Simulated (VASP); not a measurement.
# NiSb (Breithauptite) (P6_3/mmc) in VASP: further runs

Aim: see how the results for NiSb (Breithauptite) move with the level of theory and the settings. Levels: PBE+U, LDA. Tasks: hubbard scf, xc static.

Program: VASP 6.6.1. These are calculated values, not measurements. Logs are shortened: lines on timing, memory, paths and dates and some standing lists are left out, and cuts for length are marked.

### Step 1. The crystal as given

Symmetry: P6_3/mmc, No. 194, hexagonal system. Conventional cell: a = 3.928 Å, b = 3.928 Å, c = 5.120 Å, α = 90.00°, β = 90.00°, γ = 120.00°. Sb (site symmetry -6m2) is surrounded by 6 Ni at 2.60 Å. Ni (site symmetry -3m) is surrounded by 2 Ni at 2.56 Å and 6 Sb at 2.60 Å.

### Step 2. Hubbard scf, PBE+U, collinear spin, antiferromagnetic start

INCAR

```
PREC     = Accurate       # precision mode
ENCUT    = 520            # plane-wave cutoff, eV
EDIFF    = 1E-6           # SCF threshold, eV
NELM     = 200            # most SCF steps
ALGO     = Normal         # electronic algorithm
ISMEAR   = 0              # smearing method
SIGMA    = 0.05           # smearing width, eV
LREAL    = F              # projectors in reciprocal space
LASPH    = T              # aspherical terms in the spheres
LMAXMIX  = 4              # l up to which the mixer works
LORBIT   = 11             # projections on sites
LWAVE    = F              # write WAVECAR
LCHARG   = F              # write CHGCAR
GGA      = PE             # functional
ISPIN    = 2              # spin polarisation
MAGMOM   = 0 0 2 -2       # initial moments
ISIF     = 2              # what is computed and relaxed
AMIX     = 0.2          
BMIX     = 1E-4         
AMIX_MAG = 0.8          
BMIX_MAG = 1E-4         
LDAU     = T              # DFT+U
LDAUTYPE = 4            
LDAUL    = -1 2           # shell
LDAUU    = 0 5            # U, eV
LDAUJ    = 0 1          
LDAUPRINT= 1
```

KPOINTS

```
k-points
0
Gamma
  7 7 5
```

POSCAR

```
NiSb
1.0
    3.9280000000      0.0000000000      0.0000000000
   -1.9640000000      3.4017477861      0.0000000000
    0.0000000000      0.0000000000      5.1200000000
Sb Ni
2 2
Direct
    0.6666666667      0.3333333333      0.7500000000
    0.3333333333      0.6666666667      0.2500000000
    0.0000000000      0.0000000000      0.5000000000
    0.0000000000      0.0000000000      0.0000000000
```

Potentials or basis: VASP PAW PBE potentials, release 64 (Sb, Ni).

Started as:

```sh
cat potpaw_PBE.64/Sb/POTCAR potpaw_PBE.64/Ni/POTCAR > POTCAR
mpirun -np 4 vasp_std > vasp.out
```

OUTCAR:

```text
PREC = Accurate
   ENCUT = 520
   EDIFF = 1E-6
   NELM = 200
   ISMEAR = 0
   LREAL = F
   LASPH = T
   LORBIT = 11
   GGA = PE
   ISPIN = 2
   ISIF = 2
   AMIX = 0.2
   AMIX_MAG = 0.8

 ion  position               nearest neighbor table
   1  0.667  0.333  0.750-   3 2.60   4 2.60   3 2.60   4 2.60   3 2.60   4 2.60   2 3.42   2 3.42
                             2 3.42   2 3.42   2 3.42   2 3.42
   2  0.333  0.667  0.250-   3 2.60   4 2.60   3 2.60   4 2.60   3 2.60   4 2.60   1 3.42   1 3.42
                             1 3.42   1 3.42   1 3.42   1 3.42
   3  0.000  0.000  0.500-   4 2.56   4 2.56   1 2.60   2 2.60   1 2.60   2 2.60   1 2.60   2 2.60

   4  0.000  0.000  0.000-   3 2.56   3 2.56   1 2.60   2 2.60   1 2.60   2 2.60   1 2.60   2 2.60

  LATTYP: Found a hexagonal cell.
 ALAT       =     3.9280000000
 C/A-ratio  =     1.3034623218

  Lattice vectors:

 A1 = (   3.9280000000,   0.0000000000,   0.0000000000)
 A2 = (  -1.9640000000,   3.4017477861,   0.0000000000)
 A3 = (   0.0000000000,   0.0000000000,   5.1200000000)

Analysis of symmetry for initial positions (statically):
=====================================================================
 Subroutine PRICEL returns:
 Original cell was already a primitive cell.

 Routine SETGRP: Setting up the symmetry group for a
 hexagonal supercell.

 Subroutine GETGRP returns: Found 24 space group operations
 (whereof 12 operations were pure point group operations)
 out of a pool of 24 trial point group operations.

The static configuration has the point symmetry D_3d.
 The point group associated with its full space group is D_6h.

Analysis of symmetry for dynamics (positions and initial velocities):
=====================================================================
 Subroutine PRICEL returns:
 Original cell was already a primitive cell.

 Routine SETGRP: Setting up the symmetry group for a
 hexagonal supercell.

 Subroutine GETGRP returns: Found 24 space group operations
 (whereof 12 operations were pure point group operations)
 out of a pool of 24 trial point group operations.

The dynamic configuration has the point symmetry D_3d.
 The point group associated with its full space group is D_6h.

Analysis of structural, dynamic, and magnetic symmetry:
=====================================================================
 Subroutine PRICEL returns:
 Original cell was already a primitive cell.

 Routine SETGRP: Setting up the symmetry group for a
 hexagonal supercell.

 Subroutine GETGRP returns: Found 24 space group operations
 (whereof 12 operations were pure point group operations)
 out of a pool of 24 trial point group operations.

The overall configuration has the point symmetry D_3d.
 The point group associated with its full space group is D_6h.

 Subroutine INISYM returns: Found 24 space group operations
 (whereof 12 operations are pure point group operations),
 and found     1 'primitive' translations

----------------------------------------------------------------------------------------

                                     Primitive cell

  volume of cell :      68.4138
[... 166 lines left out ...]
  o =  0.8149  v =  0.0000  0.0000  0.0000  0.0000  0.0000 -0.0000 -0.7290  0.0000 -0.0000 -0.6846      0.0000  0.0000  0.0000  0.0000  0.0000  0.0000  0.0000  0.0000  0.0000  0.0000
  o =  0.8152  v = -0.6852  0.0000 -0.0000 -0.7284  0.0000  0.0000  0.0000  0.0000  0.0000  0.0000      0.0000  0.0000  0.0000  0.0000  0.0000  0.0000  0.0000  0.0000  0.0000  0.0000
  o =  0.8152  v =  0.0000 -0.7284  0.0000 -0.0000 -0.6852  0.0000  0.0000  0.0000  0.0000  0.0000      0.0000  0.0000  0.0000  0.0000  0.0000  0.0000  0.0000  0.0000  0.0000  0.0000
  o =  0.8880  v =  0.0000  0.0000  1.0000 -0.0000 -0.0000  0.0000  0.0000  0.0000  0.0000  0.0000      0.0000  0.0000  0.0000  0.0000  0.0000  0.0000  0.0000  0.0000  0.0000  0.0000
  o =  0.8880  v =  0.0000  0.0000  0.0000  0.0000  0.0000 -0.0000 -0.0000 -1.0000  0.0000  0.0000      0.0000  0.0000  0.0000  0.0000  0.0000  0.0000  0.0000  0.0000  0.0000  0.0000
  o =  0.9171  v = -0.7284  0.0000  0.0000  0.6852 -0.0000  0.0000  0.0000  0.0000  0.0000  0.0000      0.0000  0.0000  0.0000  0.0000  0.0000  0.0000  0.0000  0.0000  0.0000  0.0000
  o =  0.9171  v =  0.0000  0.6852 -0.0000 -0.0000 -0.7284  0.0000  0.0000  0.0000  0.0000  0.0000      0.0000  0.0000  0.0000  0.0000  0.0000  0.0000  0.0000  0.0000  0.0000  0.0000
  o =  0.9171  v =  0.0000  0.0000  0.0000  0.0000  0.0000  0.7290  0.0000 -0.0000 -0.6846 -0.0000      0.0000  0.0000  0.0000  0.0000  0.0000  0.0000  0.0000  0.0000  0.0000  0.0000
  o =  0.9171  v =  0.0000  0.0000  0.0000  0.0000  0.0000  0.0000 -0.6846  0.0000 -0.0000  0.7290      0.0000  0.0000  0.0000  0.0000  0.0000  0.0000  0.0000  0.0000  0.0000  0.0000

atom =   4  type =  2  l = 2

 onsite density matrix

spin component  1

  0.8692  0.0000 -0.0000  0.0510  0.0000
  0.0000  0.8628  0.0000  0.0000  0.0510
 -0.0000  0.0000  0.8880 -0.0000  0.0000
  0.0510  0.0000 -0.0000  0.8628  0.0000
  0.0000  0.0510  0.0000  0.0000  0.8692

spin component  2

  0.8692  0.0000 -0.0000  0.0508  0.0000
  0.0000  0.8630  0.0000  0.0000  0.0508
 -0.0000  0.0000  0.8880 -0.0000  0.0000
  0.0508  0.0000 -0.0000  0.8630  0.0000
  0.0000  0.0508  0.0000  0.0000  0.8692

 occupancies and eigenvectors

  o =  0.8149  v = -0.6846  0.0000 -0.0000  0.7290  0.0000  0.0000  0.0000  0.0000  0.0000  0.0000      0.0000  0.0000  0.0000  0.0000  0.0000  0.0000  0.0000  0.0000  0.0000  0.0000
  o =  0.8149  v =  0.0000  0.7290  0.0000  0.0000 -0.6846  0.0000  0.0000  0.0000  0.0000  0.0000      0.0000  0.0000  0.0000  0.0000  0.0000  0.0000  0.0000  0.0000  0.0000  0.0000
  o =  0.8152  v =  0.0000  0.0000  0.0000  0.0000  0.0000 -0.6852  0.0000 -0.0000  0.7284  0.0000      0.0000  0.0000  0.0000  0.0000  0.0000  0.0000  0.0000  0.0000  0.0000  0.0000
  o =  0.8152  v =  0.0000  0.0000  0.0000  0.0000  0.0000  0.0000  0.7284  0.0000  0.0000 -0.6852      0.0000  0.0000  0.0000  0.0000  0.0000  0.0000  0.0000  0.0000  0.0000  0.0000
  o =  0.8880  v =  0.0000  0.0000  0.0000  0.0000  0.0000  0.0000 -0.0000  1.0000  0.0000 -0.0000      0.0000  0.0000  0.0000  0.0000  0.0000  0.0000  0.0000  0.0000  0.0000  0.0000
  o =  0.8880  v =  0.0000 -0.0000  1.0000  0.0000 -0.0000  0.0000  0.0000  0.0000  0.0000  0.0000      0.0000  0.0000  0.0000  0.0000  0.0000  0.0000  0.0000  0.0000  0.0000  0.0000
  o =  0.9171  v =  0.0000  0.0000  0.0000  0.0000  0.0000 -0.7284  0.0000  0.0000 -0.6852 -0.0000      0.0000  0.0000  0.0000  0.0000  0.0000  0.0000  0.0000  0.0000  0.0000  0.0000
  o =  0.9171  v =  0.0000  0.0000  0.0000  0.0000  0.0000  0.0000  0.6852  0.0000 -0.0000  0.7284      0.0000  0.0000  0.0000  0.0000  0.0000  0.0000  0.0000  0.0000  0.0000  0.0000
  o =  0.9171  v = -0.7290  0.0000  0.0000 -0.6846 -0.0000  0.0000  0.0000  0.0000  0.0000  0.0000      0.0000  0.0000  0.0000  0.0000  0.0000  0.0000  0.0000  0.0000  0.0000  0.0000
  o =  0.9171  v =  0.0000  0.6846  0.0000 -0.0000  0.7290  0.0000  0.0000  0.0000  0.0000  0.0000      0.0000  0.0000  0.0000  0.0000  0.0000  0.0000  0.0000  0.0000  0.0000  0.0000

 number of electron      30.0000035 magnetization      -0.0000000

 Free energy of the ion-electron system (eV)
  ---------------------------------------------------
  ext. energy  EPLUGINS =         0.00000000
  ---------------------------------------------------
  free energy    TOTEN  =       -15.55064140 eV

  energy without entropy =      -15.54929357  energy(sigma->0) =      -15.54996748

 E-fermi :   9.8226     XC(G=0): -11.5000

 val. band max:        9.8014287197   @ k =   0.4286   0.1429   0.0000
 cond. band min:       9.8915245134   @ k =   0.4286   0.0000   0.2000
 fundamental gap:      0.0900957937
 Fermi energy:         9.8225831489

 spin component 1

 k-point     1 :       0.0000    0.0000    0.0000
  band No.  band energies     occupation
      1      -2.9836      1.00000
      2       1.5555      1.00000
      3       3.6644      1.00000
      4       5.7263      1.00000
      5       5.7263      1.00000
      6       6.2659      1.00000
[... 528 lines left out ...]
      6       5.8439      1.00000
[... 12 lines left out ...]
     19      16.6897      0.00000
     20      17.0646      0.00000
 Fermi energy:         9.8225831489

 spin component 2

 k-point     1 :       0.0000    0.0000    0.0000
  band No.  band energies     occupation
      1      -2.9836      1.00000
      2       1.5555      1.00000
      3       3.6644      1.00000
      4       5.7263      1.00000
      5       5.7263      1.00000
      6       6.2659      1.00000
[... 541 lines left out ...]
     19      16.6897      0.00000
     20      17.0646      0.00000

------------------------ aborting loop because EDIFF is reached ----------------------------------------

  FORCE on cell =-STRESS in cart. coord.  units (eV):
  Direction    XX          YY          ZZ          XY          YZ          ZX
  --------------------------------------------------------------------------------------
  -------------------------------------------------------------------------------------
  Total       -0.0793516     -0.0793516      0.2025452     -0.0000000     -0.0000000      0.0000000
  in kB       -1.8583292     -1.8583292      4.7433920     -0.0000000     -0.0000000      0.0000000
  external PRESSURE =       0.3422445 kB  Pullay stress =       0.0000000 kB

 VOLUME and BASIS-vectors are now :
 -----------------------------------------------------------------------------
  energy-cutoff  :      520.00
  volume of cell :       68.41
      direct lattice vectors                 reciprocal lattice vectors
     3.928000000  0.000000000  0.000000000     0.254582485  0.146983266  0.000000000
    -1.964000000  3.401747786  0.000000000     0.000000000  0.293966532  0.000000000
     0.000000000  0.000000000  5.120000000     0.000000000  0.000000000  0.195312500

 POSITION                                       TOTAL-FORCE (eV/Angst)
 -----------------------------------------------------------------------------------
      1.96400      1.13392      3.84000         0.000000     -0.000000      0.000000
     -0.00000      2.26783      1.28000        -0.000000      0.000000      0.000000
      0.00000      0.00000      2.56000        -0.000000     -0.000000      0.000000
      0.00000      0.00000      0.00000        -0.000000     -0.000000      0.000000
 -----------------------------------------------------------------------------------
    total drift:                               -0.000000      0.000000     -0.000000

  FREE ENERGIE OF THE ION-ELECTRON SYSTEM (eV)
  ---------------------------------------------------
  free  energy   TOTEN  =       -15.5506413982 eV

  energy  without entropy=      -15.5492935676  energy(sigma->0) =      -15.54996748

 total charge

# of ion       s       p       d       tot
------------------------------------------
    1        1.136   1.206   0.070   2.413
    2        1.136   1.206   0.070   2.413
    3        0.428   0.456   8.671   9.555
    4        0.428   0.456   8.671   9.555
--------------------------------------------------
tot          3.128   3.326  17.482  23.936

 magnetization (x)

# of ion       s       p       d       tot
------------------------------------------
    1        0.000   0.000   0.000   0.000
    2        0.000   0.000   0.000   0.000
    3       -0.000   0.000   0.000   0.000
    4        0.000  -0.000  -0.000  -0.000
--------------------------------------------------
tot          0.000   0.000   0.000   0.000
```

Wall time 18 s (4 MPI ranks of Intel Xeon Platinum 8488C (Sapphire Rapids), shared host); peak memory 0.15 GiB.

What came out:

```yaml
Free_energy: -15.5506 eV
Pressure: 0.0 GPa
Band_gap_on_the_k_mesh: none (metal or under the smearing width)
Net_moment: 0.00 μB per cell
Valence_electrons_inside_the_program's_atomic_spheres: Sb 2.41; Ni 9.55
```

Eigenvalues of the final occupation matrices:
| site | spin | trace | eigenvalues |
| --- | --- | --- | --- |
| site 3 d | 1 | 4.35 | 0.82 0.82 0.89 0.92 0.92 |
| site 3 d | 2 | 4.35 | 0.81 0.81 0.89 0.92 0.92 |
| site 4 d | 1 | 4.35 | 0.81 0.81 0.89 0.92 0.92 |
| site 4 d | 2 | 4.35 | 0.82 0.82 0.89 0.92 0.92 |

Caveat: the starting moments collapsed, and a magnetic state may lie lower; the U is typed as a test and isn't derived for this compound. The state reached can hang on the start; a lower one may exist.

(Part 1 of 2 ends here.)
